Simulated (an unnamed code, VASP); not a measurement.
# Cross-check of ZrSe2 between VASP and the unnamed code, part 2 of 2

Aim: how closely do two programs agree when they are given the same cell, functional and k mesh?  The cell comes out of the VASP series on this material, whose earlier steps may have relaxed, scaled or displaced it; both programs get it as it stands.

VASP 6.6.1 and the unnamed code.

So far. Step 2 (VASP: band structure, HSE06): The run ends at a pressure of -0.35 GPa, with forces up to 0.31 eV/Å.

**3. The unnamed code: band structure, HSE06**

Level of this step: the unnamed code beside VASP: Kohn-Sham DFT, plane waves, HSE06 (unnamed code).

The unnamed code runs on its default PAW (the set named soft_2) files.

The same cell, functional, mesh and smearing now go to the unnamed code, which takes its cutoff from its data sets.

Contents of input.yaml:

```yaml
crystal:
  lattice:
    - [3.798, 0.0, 0.0]
    - [-1.899, 3.289164, 0.0]
    - [0.0, 0.0, 6.192]
  atoms:
    - { symbol: Zr, position: [0.0, 0.0, 0.0] }
    - { symbol: Se, position: [0.333333, 0.666667, 0.2546983659] }
    - { symbol: Se, position: [0.666667, 0.333333, 0.7453016341] }
hamiltonian:
  xc: { exchange: pbe, correlation: pbe, exx: { coeff: 0.25, omega: 0.2 } }
  pseudopotentials: { kind: paw }
kpoints:
  mp_grid: { grid: [4, 4, 4] }
  band_path:
    path:
      - [0.0, 0.0, 0.0]
      - [0.42857, 0.0, 0.0]
      - [0.40476, 0.19048, 0.0]
      - [0.19048, 0.19048, 0.0]
      - [0.0, 0.0, 0.07143]
      - [0.0, 0.0, 0.5]
      - [0.42857, 0.0, 0.5]
      - [0.5, 0.0, 0.5]
      - [0.38095, 0.2381, 0.5]
      - [0.19048, 0.19048, 0.5]
      - [0.5, 0.0, 0.35714]
      - [0.33333, 0.33333, 0.0]
      - [0.33333, 0.33333, 0.5]
    npoints: 1
scf:
  occupations: { method: gaussian, width: 0.02 }
  n_extra_bands: 7
output:
  forces: true
  stress: true
  eigenvalues: true
```

Launch:

```console
$ dft run input.yaml --threads 4 --pin off --max-ram 9216MiB --backend cpu --events-out ev --progress --plain --runs-dir out
```

Numbers of over 12 decimals in the logs are rounded to 6 here.

What it wrote:

```text
Warning: the atoms were moved onto the symmetric positions of the space group found under crystal.symmetry.tolerance 1.0e-5 (fractional; no operation is sought that the atoms, as they stand in a round, miss by more than twice it, and no atom is moved by as much as it), and the run uses the moved positions. Before a round's move an operation carried an atom to 3.80e-6 Å from where it should land, the largest such dist [...]
Warning: output.stress: scf.convergence.dr2_threshold = 1e-7 eV (the SCF's general default) is looser than the 3e-10 eV advised for a printed stress (1e-10 eV for each atom of the cell: 3). What an SCF threshold leaves in a stress goes as its square root, and in the free energy as the threshold itself, and one threshold admits the most on a small cell: [figures from the program's tests cut] Set scf.convergence.dr2_threshold to 3e-10 eV or tighter. The threshold is an SCF's pass mark: one that does not reach it within its budget of iterations ends unconverged, or closes short of it on a stop that the run arms, and scf.convergence.dr2_threshold's page says what that costs each kind of run
Warning: output.stress: scf.exx.energy_threshold = 1e-6 eV is looser than the 3e-8 eV advised for a stress under a hybrid functional (1e-8 eV for each atom of the cell: 3). Every SCF of the exchange loop can meet its threshold on dr2 while the loop round them stops early: no threshold on dr2 bounds what that leaves in the stress. Set scf.exx.energy_threshold to 3e-8 eV or tighter. The threshold is the loop's pass mark: a loop that does not reach it within its budget of cycles ends unconverged, and scf.exx.energy_threshold's page has the law
scf.n_extra_bands = 7 over 22 filled bands (N_el = 44.0): the run solves 29 bands
Engine: dft, x86_64-unknown-linux-gnu
Pseudopotentials: kind: paw
Pseudopotential: Zr, paw, valence charge 12, recommended cutoff 420 eV (normal), Zr.paw
Pseudopotential: Se, paw, valence charge 16, recommended cutoff 420 eV (normal), Se.paw
Functional definition: unnamed
  parameter a_1 = 0.25
  parameter omega_1 = 0.2/angstrom
  exchange = pbe_x + (-a_1)*pbe_x_sr(omega_1) + a_1*exact_x_sr(omega_1)
  correlation = pbe_c
Crystal: 3 atoms, lattice volume = 77.352 Å³
Basis set: ecut = 420 eV, 1521 PW (Γ), exchange–correlation on 54×54×90 points (8 copies of the dense FFT grid, shifted against one another)
Bands: 29, of which v1, the nominal top of the filled ones, is band 22 counted from 1 (21 counted from 0)
Symmetry: 12 space group operations
Space group: P-3m1 (ITA 164), of the structure as read, at distance tolerance 4.3e-5 Å
k-points: 13 of 64
Non-local potential: Zr, projectors of the file, l = 0: 3, l = 1: 2, l = 2: 2, l = 3: 2
Non-local potential: Se, projectors of the file, l = 0: 2, l = 1: 2, l = 2: 3, l = 3: 1
PAW form: soft (Blöchl's): semilocal exchange-correlation on the pseudo side does not see the compensation charge
PAW frozen core: Zr, regenerated for the run's functional, and the local potential with it (the file was generated under x = pbe(κ = 0.804, μ = 0.219515), c = pbe(β = 0.066725))
PAW frozen core: Se, regenerated for the run's functional, and the local potential with it (the file was generated under x = pbe(κ = 0.804, μ = 0.219515), c = pbe(β = 0.066725))
PAW one-centre angular grid: Zr, 590 points (default); XC on 64 Gauss nodes
PAW one-centre angular grid: Se, 590 points (default); XC on 64 Gauss nodes
Initial density: superposition of atomic densities (neutral atoms: chi_scale 0, normalization atom), corrected by the library's trained network
Initial wavefunctions: pseudopotential atomic-orbital guess
Functional: x = pbe(κ = 0.804, μ = 0.219515), c = pbe(β = 0.066725), warm-up for x = pbe(κ = 0.804, μ = 0.219515) + 0.25 (exact − pbe) at short range (hse, ω = 0.2 Å⁻¹), c = pbe(β = 0.066725)
SCF iter   1: F=—  HF=-15125.945350 eV  |F-HF|=—  |Δ(HF+E_count)|=         —  Δρ=2.80e-3  dr2=1.26e-2  ethr=1.77e-3  ⟨swp⟩=7.4  Hψ=1453  notcnv=0
preconditioner: auto → none  [insulator: Δε(μ)=0.312 eV  Ē_g=8.946 eV  σ=0.020 eV  W_gap=1.00  n_scr=22 (ndim 8)  ℏωp=16.9 eV  f_vac=0.059  D(μ)=0.00/eV (n_scr^D=0)]
SCF iter   2: F=—  HF=-15125.946516 eV  |F-HF|=—  |Δ(HF+E_count)|=   1.17e-3  Δρ=2.55e-3  dr2=1.76e-2  ethr=2.87e-5  ⟨swp⟩=4.2  Hψ=1050  notcnv=0
iter 3 solved again at ethr=2.74e-6 eV; its pass at ethr=2.87e-5 eV (dr2=1.21e-3 eV) is discarded
SCF iter   3: F=—  HF=-15125.943605 eV  |F-HF|=—  |Δ(HF+E_count)|=   2.91e-3  Δρ=6.87e-4  dr2=1.22e-3  ethr=2.74e-6  ⟨swp⟩=2.2  Hψ=1588  notcnv=0
SCF iter   4: F=—  HF=-15125.943467 eV  |F-HF|=—  |Δ(HF+E_count)|=   1.38e-4  Δρ=2.56e-4  dr2=5.10e-5  ethr=2.74e-6  ⟨swp⟩=3.0  Hψ=734  notcnv=0
SCF iter   5: F=-15125.943500 eV  HF=-15125.943499 eV  |F-HF|=1.09e-6  |Δ(HF+E_count)|=   3.23e-5  Δρ=6.49e-5  dr2=1.67e-6  ethr=1.16e-7  ⟨swp⟩=3.2  Hψ=754  notcnv=0
SCF 1 stopped early in 5 iterations: F = -15125.943500 eV  dr2 = 1.67e-6
  greatest PAW one-centre occupation: 1.000 electrons in one spin orbital (limit 2), on the Se atom at site 2 (counted from 0), in its partial waves of l = 2
Initial density: handed on by an earlier stage of this run
Initial wavefunctions: those handed on with the density
[...]
SCF iter   3: F=—  HF=-15131.558085 eV  |F-HF|=—  |Δ(HF+E_count)|=   5.72e-2  Δρ=2.09e-3  dr2=4.48e-3  ethr=3.79e-8  ⟨swp⟩=6.0  Hψ=1788  notcnv=0
SCF iter   4: F=—  HF=-15131.570809 eV  |F-HF|=—  |Δ(HF+E_count)|=   1.27e-2  Δρ=1.35e-3  dr2=1.38e-3  ethr=3.79e-8  ⟨swp⟩=5.0  Hψ=1445  notcnv=0
[...]
SCF iter   6: F=—  HF=-15131.570683 eV  |F-HF|=—  |Δ(HF+E_count)|=   2.21e-4  Δρ=1.47e-4  dr2=1.81e-5  ethr=3.79e-8  ⟨swp⟩=4.8  Hψ=942  notcnv=0
SCF iter   7: F=-15131.570680 eV  HF=-15131.570680 eV  |F-HF|=9.11e-8  |Δ(HF+E_count)|=   3.23e-6  Δρ=1.91e-5  dr2=3.00e-6  ethr=3.48e-8  ⟨swp⟩=3.0  Hψ=710  notcnv=0
SCF 2 stopped early in 7 iterations: F = -15131.570680 eV  dr2 = 3.00e-6
  Residual-converged pass: ⟨swp⟩=4.0  Hψ=1021  notcnv=0  max |occ|·‖R‖ = 6.3e-6 eV (tolerance 6.7e-6 eV)  dr2=3.01e-6  dr2_onsite=2.18e-8  max |Δocc| = 2.6e-246
hybrid outer 1: dexx = +1.592e-2 eV, tail = 1.21e-4 eV
Exchange kernel: α = 0.2500, screened, ω = 0.2000 Å⁻¹, Wigner–Seitz truncation, v(0) = 1108.9122 eV·Å³, q-mesh 4×4×4, nearest image of the exchange supercell L = 15.19 Å, pair-density grid 18×18×27, without the augmentation charges, whose exchange is taken in its separable form by FFT convolution over the k-point mesh (sized by the pseudopotential files, 24×24×45 at the most), smooth part of the exact exchange by density-matrix convolution
Frozen-core exchange: fock
SCF iter   1: F=—  HF=-15131.571004 eV  |F-HF|=—  |Δ(HF+E_count)|=         —  Δρ=5.11e-5  dr2=1.09e-6  ethr=1.37e-6  ⟨swp⟩=3.5  Hψ=782  notcnv=0
preconditioner: auto → none  [insulator: Δε(μ)=0.941 eV  Ē_g=10.307 eV  σ=0.020 eV  W_gap=1.00  n_scr=22 (ndim 8)  ℏωp=16.9 eV  f_vac=0.061  D(μ)=0.00/eV (n_scr^D=0)]
SCF iter   2: F=—  HF=-15131.571006 eV  |F-HF|=—  |Δ(HF+E_count)|=   1.40e-6  Δρ=2.66e-5  dr2=4.81e-7  ethr=2.18e-9  ⟨swp⟩=4.0  Hψ=1129  notcnv=0
SCF iter   3: F=—  HF=-15131.571005 eV  |F-HF|=—  |Δ(HF+E_count)|=   8.77e-8  Δρ=1.11e-5  dr2=1.65e-7  ethr=8.00e-10  ⟨swp⟩=3.0  Hψ=685  notcnv=0
SCF iter   4: F=—  HF=-15131.571006 eV  |F-HF|=—  |Δ(HF+E_count)|=   7.26e-7  Δρ=6.62e-6  dr2=3.80e-8  ethr=8.44e-11  ⟨swp⟩=4.1  Hψ=1249  notcnv=0
SCF iter   5: F=—  HF=-15131.571006 eV  |F-HF|=—  |Δ(HF+E_count)|=   9.44e-9  Δρ=1.10e-6  dr2=2.39e-9  ethr=6.99e-11  ⟨swp⟩=3.0  Hψ=714  notcnv=0
SCF iter   6: F=-15131.571006 eV  HF=-15131.571006 eV  |F-HF|=2.95e-10  |Δ(HF+E_count)|=   1.17e-8  Δρ=8.64e-7  dr2=5.03e-10  ethr=1.33e-12  ⟨swp⟩=4.2  Hψ=1070  notcnv=0
SCF 3 converged in 6 iterations: F = -15131.571006 eV  dr2 = 5.03e-10
  Residual-converged pass: ⟨swp⟩=2.5  Hψ=669  notcnv=0  max |occ|·‖R‖ = 4.8e-7 eV (tolerance 4.9e-7 eV)  dr2=5.03e-10  dr2_onsite=1.64e-10  max |Δocc| = 6.0e-249
hybrid outer 2: dexx = +1.004e-6 eV, tail = 3.07e-8 eV, Δε = 1.31e-3 eV (about 4.22e-5 eV left of the loop's levels), ΔF = 1.53e-2 eV/Å (tail 2.29e-3)
Exchange kernel: α = 0.2500, screened, ω = 0.2000 Å⁻¹, Wigner–Seitz truncation, v(0) = 1108.9122 eV·Å³, q-mesh 4×4×4, nearest image of the exchange supercell L = 15.19 Å, pair-density grid 18×18×27, without the augmentation charges, whose exchange is taken in its separable form by FFT convolution over the k-point mesh (sized by the pseudopotential files, 24×24×45 at the most), smooth part of the exact exchange by density-matrix convolution
Frozen-core exchange: fock
SCF iter   1: F=—  HF=-15131.571006 eV  |F-HF|=—  |Δ(HF+E_count)|=         —  Δρ=1.94e-6  dr2=1.92e-9  ethr=3.49e-10  ⟨swp⟩=5.7  Hψ=905  notcnv=0
SCF iter   2: F=-15131.571006 eV  HF=-15131.571006 eV  |F-HF|=7.28e-11  |Δ(HF+E_count)|=  1.56e-10  Δρ=4.66e-7  dr2=1.69e-10  ethr=3.07e-12  ⟨swp⟩=4.0  Hψ=1046  notcnv=0
SCF 4 converged in 2 iterations: F = -15131.571006 eV  dr2 = 1.69e-10
  Residual-converged pass: ⟨swp⟩=3.0  Hψ=705  notcnv=0  max |occ|·‖R‖ = 4.8e-7 eV (tolerance 4.9e-7 eV)  dr2=1.70e-10  dr2_onsite=5.44e-11  max |Δocc| = 3.9e-251
hybrid outer 3: dexx = +4.802e-10 eV, tail = 4.57e-10 eV, Δε = 4.12e-5 eV (about 8.48e-6 eV left of the loop's levels), ΔF = 6.50e-5 eV/Å (tail 2.33e-4)
NSCF: frozen V_eff on 13 k-points
hybrid SCF converged: 3 outer / 15 inner (+5 warm-up), last move |dexx| = 4.80e-10 eV, tail = 4.57e-10 eV
Stability not checked: this state was not tested for a lower state beside it, because the functional holds exact exchange (a hybrid, or Hartree-Fock), whose exchange loop this test does not read (fock_operator; see scf.lower_state_search)
Free energy (F): -15131.571006 eV
Frozen-core exchange: fock
Harris-Foulkes:  -15131.571006 eV  (|F-HF|=7.28e-11)
Internal energy: -15131.571006 eV  (E = F + TS)
E sigma→0 (E₀):  -15131.571006 eV
Fermi energy:    8.800350 eV
--- Per-component energies (eV) ---
  E_band       = -1018.060670
  E_kinetic    = 567.475902
  E_local      = -5837.346899  (includes V_loc(G=0)·N_el)
  E_nonlocal   = -1116.976522
  E_hartree    = 2757.459321
  E_xc         = -297.498184
  E_vxc        = -309.871760  (∫ρ·V_xc dr)
  E_exx        = -168.681773  (= α·E_x^exact, valence–valence)
  E_paw        = -6681.218704  (= ΣΔE_a)
  E_vpaw       = 501.104472  (= ΣTr[D̂ρ^β])
  E_aug_tail   = -0.001170  (compensation charges beyond the density's cutoff)
  E_ewald      = -4352.246563
  E_core_change = -2.536416  (= ΣΔE_core)
  E_smearing   = -0.000000  (= −TS)
  E_closure    = 0.000000  (closes the sum)
  Σ components = -15131.571006   (vs F -15131.571006, Δ=-1.82e-12)
--- Forces (eV/Å), atoms counted from 1 ---
  atom   1  Zr     0.00000000    -0.00000000     0.00000000
  atom   2  Se    -0.00000000    -0.00000000    -0.28968709
  atom   3  Se     0.00000000     0.00000000     0.28968709
  max |Σ_I F_I| component: 5.24e-31 eV/Å
--- Stress (GPa, compression-positive) ---
       -0.119589       0.000000      -0.000000
       -0.000000      -0.119589       0.000000
       -0.000000       0.000000      -0.323636
  P = ⅓ Tr σ = -0.1876 GPa (-1.876 kbar)
--- Band table (eV; the first three rows and the last of 13) ---
  k-point 0: bands = [... 18 lower, 5.3358, 8.2508, 8.2508, 8.3302, 10.1072, 10.1072, 10.6060, 13.3171, ... 3 higher]
  k-point 1: bands = [... 18 lower, 5.3647, 7.2261, 8.1512, 8.1512, 10.0920, 10.0920, 10.9082, 13.5374, ... 3 higher]
  k-point 2: bands = [... 18 lower, 5.3949, 6.0093, 8.0543, 8.0543, 10.0761, 10.0761, 11.0300, 13.7734, ... 3 higher]
  k-point 12: bands = [... 18 lower, 5.4118, 5.5707, 6.0610, 6.5466, 10.6607, 10.8918, 11.9244, 13.2394, ... 3 higher]
```

Elapsed: 47 s, on 4 threads of Intel Xeon at 2.60GHz (Ice Lake), shared host; peak memory 1.3 GiB; 2.8 min of CPU time.

Reading the cycles: dr2 is the Hartree energy of the density residual (eV), the measure of convergence; HF is the Harris–Foulkes estimate of the energy, which meets the free energy F at convergence.

**4. Side by side**

Known differences besides the PAW data sets themselves: exact exchange at q = 0 is treated differently, which shows on coarse meshes; VASP keeps PBE cores, the unnamed code makes them for the functional; the data sets hold 44 valence electrons in the unnamed code (default PAW (the set named soft_2) files) and 24 in VASP; the cutoff is 420 eV in the unnamed code and 400 eV in VASP; VASP takes a coarser grid for exact exchange (PRECFOCK = Fast). Total energies have different zeros and are not compared.

Both answers:

```csv
quantity,unnamed code,VASP,difference
pressure (GPa),-0.19,-0.35,+0.16
gap over the path points (eV),0.941,0.952,-0.011
```

Forces (eV/Å; atoms numbered as in POSCAR):

```csv
atom,"unnamed code x, y, z","VASP x, y, z"
Zr1,"0.000, 0.000, 0.000","0.000, 0.000, 0.000"
Se2,"0.000, 0.000, -0.290","0.000, 0.000, -0.306"
Se3,"0.000, 0.000, 0.290","0.000, 0.000, 0.306"
```

Levels at points of the path, from each program's valence-band top (eV; 4 filled, then empty):

```csv
k (reciprocal lattice),unnamed code,VASP
0.000 0.000 0.000,-2.99 -0.08 -0.08 0.00 1.78 1.78 2.28,-2.99 -0.08 -0.08 0.00 1.78 1.78 2.29
0.429 0.000 0.000,-3.12 -2.77 -2.20 -1.55 1.17 3.36 3.77,-3.11 -2.76 -2.19 -1.55 1.18 3.37 3.77
0.405 0.190 0.000,-2.95 -2.75 -2.74 -2.05 2.17 3.36 3.51,-2.94 -2.74 -2.73 -2.04 2.18 3.37 3.51
0.190 0.190 0.000,-3.61 -2.74 -2.29 -1.11 2.03 2.83 3.63,-3.60 -2.73 -2.28 -1.11 2.04 2.84 3.63
0.000 0.000 0.071,-2.99 -0.12 -0.09 -0.09 1.78 1.78 2.32,-2.99 -0.12 -0.09 -0.09 1.78 1.78 2.33
0.000 0.000 0.500,-2.94 -2.32 -0.28 -0.28 1.75 1.75 2.70,-2.93 -2.31 -0.28 -0.28 1.75 1.75 2.71
0.429 0.000 0.500,-2.96 -2.72 -1.22 -1.21 1.00 3.38 3.71,-2.96 -2.71 -1.22 -1.21 1.01 3.39 3.72
0.500 0.000 0.500,-2.99 -2.84 -1.20 -1.14 0.94 3.40 3.79,-2.99 -2.84 -1.20 -1.14 0.95 3.41 3.80
0.381 0.238 0.500,-3.22 -2.86 -2.36 -1.91 2.16 3.19 3.24,-3.21 -2.85 -2.35 -1.91 2.17 3.19 3.24
0.190 0.190 0.500,-2.73 -2.29 -2.28 -1.30 2.25 2.36 3.66,-2.72 -2.29 -2.28 -1.30 2.25 2.37 3.66
```

The forces differ by 7.9 meV/Å r.m.s., which is 5.4 % of the r.m.s. force of 0.14 eV/Å (both taken over all components). Among the levels compared (up to four filled and three empty ones at each point), filled levels agree within 8 meV and empty ones within 11 meV.

**5. Results**

- difference in gap over the path points (band structure, HSE06): -0.011 eV
- r.m.s. force difference (band structure, HSE06): 7.9 meV/Å

What this shows: The r.m.s. force difference is 7.9 meV/Å (band structure, HSE06), within the 12 meV/Å picked in this series as the mark of a large difference. How closely two codes agree says nothing of how well the functional describes the real material.

[Lines on the potential files, build, host, timing and source positions are cut from VASP's logs without a mark.]

[Logs are printed without paths, hosts, clocks, repeated set-up lines and the standing remarks that a program may print on its own settings, such as how far it seeks lower states.]

[Hosts, paths, dates, database ids (printed as entryN), source tags and the programs' standing remarks are cut or masked in the printed files.]
